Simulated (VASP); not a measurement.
# LiCl (a cell with a defect) in VASP: notebook

Runs on LiCl (a cell with a defect). Level: PBE0. Tasks: single point.

All numbers are computed with VASP 6.6.1; they aren't measurements. Logs are shortened: lines on timing, memory, paths and dates and some standing lists are left out, and cuts for length are marked.

## (1) The cell of the first run

The cell holds a defect, 32 atoms: a = 8.921 Å, b = 8.921 Å, c = 8.921 Å, α = 109.47°, β = 109.47°, γ = 109.47°.

## (2) Single point, PBE0, collinear spin

POSCAR reads:

```
LiCl
1.0
   -5.1502570200      5.1502570200      5.1502570200
    5.1502570200     -5.1502570200      5.1502570200
    5.1502570200      5.1502570200     -5.1502570200
Li Cl
16 16
Direct
   -0.0101228523      0.0049521617     -0.0101228523
    0.0002060613      0.2500000000      0.7497939387
   -0.0001249776      0.4997500448      0.4998750224
   -0.0199127069      0.7298153972      0.2497281041
    0.2501249776      0.0002499552      0.7501249776
    0.2305573114      0.2500000000      0.5194426886
    0.2349249860      0.4950478383      0.2349249860
    0.2497281041      0.7298153972     -0.0199127069
    0.5150750140      0.0049521617      0.5150750140
    0.5194426886      0.2500000000      0.2305573114
    0.4998750224      0.4997500448     -0.0001249776
    0.5002718959      0.7701846028      0.7699127069
    0.7501249776      0.0002499552      0.2501249776
    0.7497939387      0.2500000000      0.0002060613
    0.7601228523      0.4950478383      0.7601228523
    0.7699127069      0.7701846028      0.5002718959
    0.0014226612     -0.0036156163      0.4949617226
   -0.0109399706      0.2500000000      0.2425096971
    0.0064107912      0.5128215823      0.0064107912
   -0.0024307918      0.7500000000      0.7524307918
    0.2833932657      0.0667865314      0.2833932657
    0.2425096971      0.2500000000     -0.0109399706
    0.2550382774      0.5036156163      0.7485773388
    0.2524307918      0.7500000000      0.4975692082
    0.4949617226     -0.0036156163      0.0014226612
    0.5074903029      0.2500000000      0.7609399706
    0.4666067343      0.4332134686      0.4666067343
    0.4975692082      0.7500000000      0.2524307918
    0.7435892088     -0.0128215823      0.7435892088
    0.7609399706      0.2500000000      0.5074903029
    0.7485773388      0.5036156163      0.2550382774
    0.7524307918      0.7500000000     -0.0024307918
```

INCAR.step1 reads:

```
SYSTEM = LiCl
PREC = Accurate ; ENCUT = 520
EDIFF = 1E-5 ; ISMEAR = -1
SIGMA = 0.01 ; LREAL = Auto
LASPH = .TRUE. ; NELM = 150
ALGO = Normal ; ISIF = 2
LWAVE = .TRUE. ; LCHARG = .FALSE.
ISPIN = 2 ; MAGMOM = 0 0 0 0 0 0 0 0 0 0 0 0 0 0 0 0 0 0 0.01 0.01 0.43 0 0 0.01 0 0 0.43 0.01 0.01 0 0 0.01
LORBIT = 11 ; NUPDOWN = 1.0
NBANDS = 106 ; GGA = PE
NELECT = 159.0 ; LUSENCCL = .FALSE.
```

INCAR.step2 reads:

```
SYSTEM = LiCl
PREC = Accurate ; ENCUT = 520
EDIFF = 1E-7 ; ISMEAR = -1
SIGMA = 0.01 ; LREAL = Auto
LASPH = .TRUE. ; NELM = 150
ALGO = Normal ; ISIF = 2
LWAVE = .FALSE. ; LCHARG = .FALSE.
ISPIN = 2 ; MAGMOM = 0 0 0 0 0 0 0 0 0 0 0 0 0 0 0 0 0 0 0.01 0.01 0.43 0 0 0.01 0 0 0.43 0.01 0.01 0 0 0.01
LORBIT = 11 ; NUPDOWN = 1.0
GGA = PE ; LHFCALC = .TRUE.
AEXX = 0.25 ; PRECFOCK = Fast
NBANDS = 106 ; ISTART = 1
NELECT = 159.0 ; LUSENCCL = .FALSE.
```

KPOINTS reads:

```
Automatic mesh
0
G
  1 1 1
  0 0 0
```

Potentials or basis: VASP PAW PBE potentials, release 64 (Li_sv, Cl).

The run is started by

```bash
$ cat potpaw_PBE.64/Li_sv/POTCAR potpaw_PBE.64/Cl/POTCAR > POTCAR
$ cp INCAR.step1 INCAR
$ mpirun -np 1 vasp_gam > vasp.out
$ cp INCAR.step2 INCAR
$ mpirun -np 1 vasp_gam > vasp.out
```

OUTCAR:

```text
SYSTEM = LiCl
   PREC = Accurate
   ENCUT = 520
   EDIFF = 1E-7
   ISMEAR = -1
   LREAL = Auto
   LASPH = .TRUE.
   NELM = 150
   ISIF = 2
   ISPIN = 2
   LORBIT = 11
   NUPDOWN = 1.0
   GGA = PE
   LHFCALC = .TRUE.
   AEXX = 0.25
   PRECFOCK = Fast
   ISTART = 1
   NELECT = 159.0

 ion  position               nearest neighbor table
   1  0.990  0.005  0.990-  29 2.45  22 2.57  18 2.57  32 2.58  20 2.58
   2  0.000  0.250  0.750-  22 2.48  30 2.48  23 2.62  17 2.62
   3  1.000  0.500  0.500-  18 2.56  30 2.56  23 2.58  31 2.58  20 2.60  24 2.60
   4  0.980  0.730  0.250-  31 2.39  19 2.52  17 2.54  24 2.59  32 2.59
   5  0.250  0.000  0.750-  26 2.56  22 2.56  17 2.58  25 2.58  20 2.60  24 2.60
   6  0.231  0.250  0.519-  17 2.37  23 2.37  21 2.49  27 2.49
   7  0.235  0.495  0.235-  19 2.45  18 2.57  22 2.57  24 2.58  28 2.58
   8  0.250  0.730  0.980-  23 2.39  19 2.52  25 2.54  20 2.59  28 2.59
   9  0.515  0.005  0.515-  29 2.45  30 2.57  26 2.57  24 2.58  28 2.58
  10  0.519  0.250  0.231-  25 2.37  31 2.37  27 2.49  21 2.49
  11  0.500  0.500  1.000-  22 2.56  26 2.56  31 2.58  23 2.58  28 2.60  32 2.60
  12  0.500  0.770  0.770-  25 2.39  29 2.52  23 2.54  24 2.59  32 2.59
  13  0.750  0.000  0.250-  30 2.56  18 2.56  25 2.58  17 2.58  28 2.60  32 2.60
  14  0.750  0.250  0.000-  18 2.48  26 2.48  25 2.62  31 2.62
  15  0.760  0.495  0.760-  19 2.45  26 2.57  30 2.57  20 2.58  32 2.58
  16  0.770  0.770  0.500-  17 2.39  29 2.52  31 2.54  20 2.59  28 2.59
  17  0.001  0.996  0.495-   6 2.37  16 2.39   4 2.54   5 2.58  13 2.58   2 2.62
  18  0.989  0.250  0.243-  14 2.48   3 2.56  13 2.56   7 2.57   1 2.57
  19  0.006  0.513  0.006-   7 2.45  15 2.45   8 2.52   4 2.52
  20  0.998  0.750  0.752-  15 2.58   1 2.58   8 2.59  16 2.59   5 2.60   3 2.60
  21  0.283  0.067  0.283-   6 2.49  10 2.49
  22  0.243  0.250  0.989-   2 2.48  11 2.56   5 2.56   7 2.57   1 2.57
  23  0.255  0.504  0.749-   6 2.37   8 2.39  12 2.54   3 2.58  11 2.58   2 2.62
  24  0.252  0.750  0.498-   7 2.58   9 2.58   4 2.59  12 2.59   5 2.60   3 2.60
  25  0.495  0.996  0.001-  10 2.37  12 2.39   8 2.54  13 2.58   5 2.58  14 2.62
  26  0.507  0.250  0.761-  14 2.48   5 2.56  11 2.56   9 2.57  15 2.57
  27  0.467  0.433  0.467-   6 2.49  10 2.49
  28  0.498  0.750  0.252-   7 2.58   9 2.58   8 2.59  16 2.59  13 2.60  11 2.60
  29  0.744  0.987  0.744-   9 2.45   1 2.45  12 2.52  16 2.52
  30  0.761  0.250  0.507-   2 2.48  13 2.56   3 2.56   9 2.57  15 2.57
  31  0.749  0.504  0.255-  10 2.37   4 2.39  16 2.54  11 2.58   3 2.58  14 2.62
  32  0.752  0.750  0.998-   1 2.58  15 2.58  12 2.59   4 2.59  13 2.60  11 2.60

  LATTYP: Found a body centered cubic cell.
 ALAT       =    10.3005140400

  Lattice vectors:

 A1 = (  -5.1502570200,   5.1502570200,   5.1502570200)
 A2 = (   5.1502570200,  -5.1502570200,   5.1502570200)
 A3 = (   5.1502570200,   5.1502570200,  -5.1502570200)

Analysis of symmetry for initial positions (statically):
=====================================================================
 Subroutine PRICEL returns:
 Original cell was already a primitive cell.

 Routine SETGRP: Setting up the symmetry group for a
 body centered cubic supercell.

 Subroutine GETGRP returns: Found  8 space group operations
 (whereof  2 operations were pure point group operations)
 out of a pool of 48 trial point group operations.

The static configuration has the point symmetry C_1h.
 The point group associated with its full space group is D_2h.

Analysis of symmetry for dynamics (positions and initial velocities):
=====================================================================
 Subroutine PRICEL returns:
 Original cell was already a primitive cell.

 Routine SETGRP: Setting up the symmetry group for a
 body centered cubic supercell.

 Subroutine GETGRP returns: Found  8 space group operations
 (whereof  2 operations were pure point group operations)
 out of a pool of 48 trial point group operations.

The dynamic configuration has the point symmetry C_1h.
 The point group associated with its full space group is D_2h.

Analysis of structural, dynamic, and magnetic symmetry:
=====================================================================
 Subroutine PRICEL returns:
 Original cell was already a primitive cell.

 Routine SETGRP: Setting up the symmetry group for a
 body centered cubic supercell.
[... 131 lines left out ...]
   NGXF,Y,Z  is equivalent  to a cutoff of  26.09, 26.09, 26.09 a.u.
 SYSTEM =  LiCl
   PREC   = accura    normal or accurate (medium, high low for compatibility)
   ISTART =      1    job   : 0-new  1-cont  2-samecut
   ICHARG =      0    charge: 1-file 2-atom 10-const
   ISPIN  =      2    spin polarized calculation?
   LNONCOLLINEAR =      F non collinear calculations
   LSORBIT =      F    spin-orbit coupling
   LASPH  =      T    aspherical Exc in radial PAW
   ENCUT  =  520.0 eV  38.22 Ry    6.18 a.u.  16.59 16.59 16.59*2*pi/ulx,y,z
   NELM   =    150;   NELMIN=  2; NELMDL=  0     # of ELM steps
   EDIFF  = 0.1E-06   stopping-criterion for ELM
   LREAL  =      T    real-space projection
   EDIFFG = 0.1E-05   stopping-criterion for IOM
   NSW    =      0    number of steps for IOM
   IBRION =     -1    ionic relax: 0-MD 1-quasi-New 2-CG
   NFREE  =      0    steps in history (QN), initial steepest desc. (CG)
   ISIF   =      2    stress and relaxation
   ISYM   =      3    0-nonsym 1-usesym 2-fastsym
   POTIM  = 0.5000    time-step for ionic-motion
   TEBEG  =    0.0;   TEEND  =   0.0 temperature during run
   PSTRESS=    0.0 pullay stress
   NELECT =     159.0000    total number of electrons
   NUPDOWN=       1.0000    fix difference up-down
   EMIN   =  10.00;   EMAX   =-10.00  energy-range for DOS
   EFERMI =   0.00;   METHOD = LEGACY
   ISMEAR =    -1;   SIGMA  =   0.01  broadening in eV -4-tet -1-fermi 0-gaus
   EFERMI_NEDOS =   21; number of points for ismear=-14 and -15
   IALGO  =     38    algorithm
   IMIX   =      1    mixing-type and parameters
     AMIX     =   0.40;   BMIX     =  1.00
     AMIX_MAG =   1.60;   BMIX_MAG =  1.00
  volume/ion in A,a.u.               =      17.08       115.24
  Fermi-wavevector in a.u.,A,eV,Ry     =   1.084822  2.050015 16.011850  1.176838
  Thomas-Fermi vector in A             =   2.220921
   LORBIT       =     11    0 simple, 1 ext, 2 COOP (PROOUT), +10 PAW based schemes
   GGA     = PE    functional components
   LHFCALC =     T    Hartree Fock is set to
   PRECFOCK=fast      Normal, Fast or Accurate (Low or Medium for compatibility)
   ENCUT4O =  -1.0   cutoff for four orbital integrals eV
   NKREDX  =     1    reduce k-point grid by
   NKREDY  =     1    reduce k-point grid by
   NKREDZ  =     1    reduce k-point grid by
   AEXX    =    0.2500 exact exchange contribution
   HFSCREEN=    0.0000 screening length (either q_TF or 0.3 A-1)
   HFSCREENC=   0.0000 screening length for correlation (either q_TF or 0.3 A-1)
   ENCUTFOCK=  -1.0 apply spherical cutoff to Coloumb kernel
   IVDW    =     0    specifies the selected vdW correction
   LEPSILON=     F    determine dielectric tensor
   LRPA    =     F    only Hartree local field effects (RPA)
 spin polarized calculation
  energy-cutoff  :      520.00
  volume of cell :      546.45
 maximum number of plane-waves:      7386
 NGX is ok and might be reduce to    70
  NGX = 36; NGY = 36; NGZ = 36

 number of electron     158.9999952 magnetization       1.0000000

 Free energy of the ion-electron system (eV)
  ---------------------------------------------------
  ext. energy  EPLUGINS =         0.00000000
  ---------------------------------------------------
  free energy    TOTEN  =      -144.75862551 eV

  energy without entropy =     -144.75862551  energy(sigma->0) =     -144.75862551

 E-fermi :  -0.6536     XC(G=0):  -6.8002

 val. band max:       -0.9146533558   @ k =   0.0000   0.0000   0.0000
 cond. band min:       1.7236469195   @ k =   0.0000   0.0000   0.0000
 fundamental gap:      2.6383002753
 Fermi energy:        -0.6535601927

 spin component 1

 k-point     1 :       0.0000    0.0000    0.0000
  band No.  band energies     occupation
      1     -47.1907      1.00000
      2     -47.1906      1.00000
      3     -47.1895      1.00000
      4     -47.1892      1.00000
      5     -47.0919      1.00000
      6     -47.0914      1.00000
[... 83 lines left out ...]
     90       9.5172      0.00000
     91       9.5257      0.00000
 Fermi energy:        -0.6535601927

 spin component 2

 k-point     1 :       0.0000    0.0000    0.0000
  band No.  band energies     occupation
      1     -47.1911      1.00000
      2     -47.1910      1.00000
      3     -47.1899      1.00000
      4     -47.1896      1.00000
      5     -47.0920      1.00000
      6     -47.0915      1.00000
[... 83 lines left out ...]
     90       9.5324      0.00000
     91       9.5358      0.00000
 [bands above 91 left out]

------------------------ aborting loop because EDIFF is reached ----------------------------------------

  FORCE on cell =-STRESS in cart. coord.  units (eV):
  Direction    XX          YY          ZZ          XY          YZ          ZX
  --------------------------------------------------------------------------------------
  -------------------------------------------------------------------------------------
  Total       -8.5986289     -8.8242966     -8.5986289      0.0000000      0.0000000     -1.7936024
  in kB      -25.2111751    -25.8728328    -25.2111751      0.0000000      0.0000000     -5.2588413
  external PRESSURE =     -25.4317277 kB  Pullay stress =       0.0000000 kB

 VOLUME and BASIS-vectors are now :
 -----------------------------------------------------------------------------
  energy-cutoff  :      520.00
  volume of cell :      546.45
      direct lattice vectors                 reciprocal lattice vectors
    -5.150257020  5.150257020  5.150257020     0.000000000  0.097082534  0.097082534
     5.150257020 -5.150257020  5.150257020     0.097082534  0.000000000  0.097082534
     5.150257020  5.150257020 -5.150257020     0.097082534  0.097082534  0.000000000

 POSITION                                       TOTAL-FORCE (eV/Angst)
 -----------------------------------------------------------------------------------
      0.02550     10.17074      0.02550         0.000495      0.008923      0.000495
      5.14813      2.57513     -2.57301         0.002948      0.000000     -0.002948
     -0.00129      5.15026      5.14897         0.000810      0.000000      0.000810
     -0.00280      2.57513      7.52027        -0.006950      0.000000      0.018332
      2.57642      5.15026     -2.57384        -0.000810     -0.000000     -0.000810
      2.77540      2.57513     -0.20027         0.001813      0.000000     -0.001813
[... 24 lines left out ...]
      0.05190      2.57513      5.13560         0.001524      0.000000     -0.003087
      5.12522      5.15026      2.60017         0.000082      0.000000     -0.000082
 -----------------------------------------------------------------------------------
    total drift:                               -0.000141      0.000015     -0.000139

  FREE ENERGIE OF THE ION-ELECTRON SYSTEM (eV)
  ---------------------------------------------------
  free  energy   TOTEN  =      -144.7586255106 eV

  energy  without entropy=     -144.7586255105  energy(sigma->0) =     -144.75862551

 total charge

# of ion       s       p       d       tot
------------------------------------------
    1        2.004   0.033   0.000   2.037
    2        2.004   0.033   0.000   2.037
    3        2.003   0.032   0.000   2.035
    4        2.005   0.035   0.000   2.040
    5        2.003   0.032   0.000   2.035
    6        2.008   0.041   0.000   2.049
[... 24 lines left out ...]
   31        1.580   3.617   0.000   5.197
   32        1.581   3.593   0.000   5.174
--------------------------------------------------
tot         57.406  57.922   0.000 115.327

 magnetization (x)

# of ion       s       p       d       tot
------------------------------------------
    1       -0.000  -0.000   0.000  -0.000
    2       -0.000  -0.000   0.000  -0.000
    3       -0.000   0.000   0.000   0.000
    4       -0.000  -0.000   0.000  -0.000
    5       -0.000   0.000   0.000   0.000
    6       -0.000  -0.000   0.000  -0.001
[... 24 lines left out ...]
   31       -0.000  -0.000   0.000  -0.000
   32        0.000   0.010   0.000   0.010
--------------------------------------------------
tot          0.024   0.779   0.000   0.804
```

Wall time 5.9 min (1 × NVIDIA H100 80GB with 1 thread of AMD EPYC 7R13 (Zen 3), shared host); peak memory 1.6 GiB.

Results:

* Free energy: -144.7586 eV
* Largest force: 0.020 eV/Å
* Net moment: 1.00 μB per cell
* Site moments: Li -0.00, +0.00 (each value once); Cl -0.00, +0.00, +0.01, +0.38 (each value once) μB
* Valence electrons inside the program's atomic spheres: Li 2.04, 2.05 (each value once); Cl 5.20, 5.18, 5.19, 5.17, 5.06 (each value once)

Forces in eV/Å, atoms in the order of the input:
```
Li   0.000  0.009  0.000
Li   0.003  0.000 -0.003
Li   0.001  0.000  0.001
Li  -0.007  0.000  0.018
Li  -0.001  0.000 -0.001
Li   0.002  0.000 -0.002
Li   0.000  0.009  0.000
Li   0.018  0.000 -0.007
Li   0.000 -0.009  0.000
Li  -0.002  0.000  0.002
Li   0.001  0.000  0.001
Li  -0.018  0.000  0.007
Li  -0.001  0.000 -0.001
Li  -0.003  0.000  0.003
Li   0.000 -0.009  0.000
Li   0.007  0.000 -0.018
Cl  -0.002  0.000  0.003
Cl   0.003 -0.001 -0.003
Cl   0.004  0.000  0.004
Cl   0.000  0.000  0.000
Cl  -0.014  0.000 -0.014
Cl  -0.003 -0.001  0.003
Cl  -0.003  0.000  0.002
Cl   0.000  0.000  0.000
Cl   0.003  0.000 -0.002
Cl   0.003  0.001 -0.003
Cl   0.014  0.000  0.014
Cl   0.000  0.000  0.000
Cl  -0.004  0.000 -0.004
Cl  -0.003  0.001  0.003
Cl   0.002  0.000 -0.003
Cl   0.000  0.000  0.000
```

Caveat: the k points lie up to 0.86 Å⁻¹ apart, too coarse for converged energies, forces and pressures; the cell carries a net charge on a neutralising background, which shifts energy and pressure; the cell is charged against a uniform background, so pressure and absolute levels hang on convention; the cutoff is under 1.25 times the usual one of these potentials, so pressure, stress and relaxed cells hold a basis-set (Pulay) error; the PAW data sets were made with another functional, which shifts forces and pressure a little; the total moment is fixed, so each spin has its own Fermi level and the state may be an excited one.

(Part 1 of 3 ends here.)
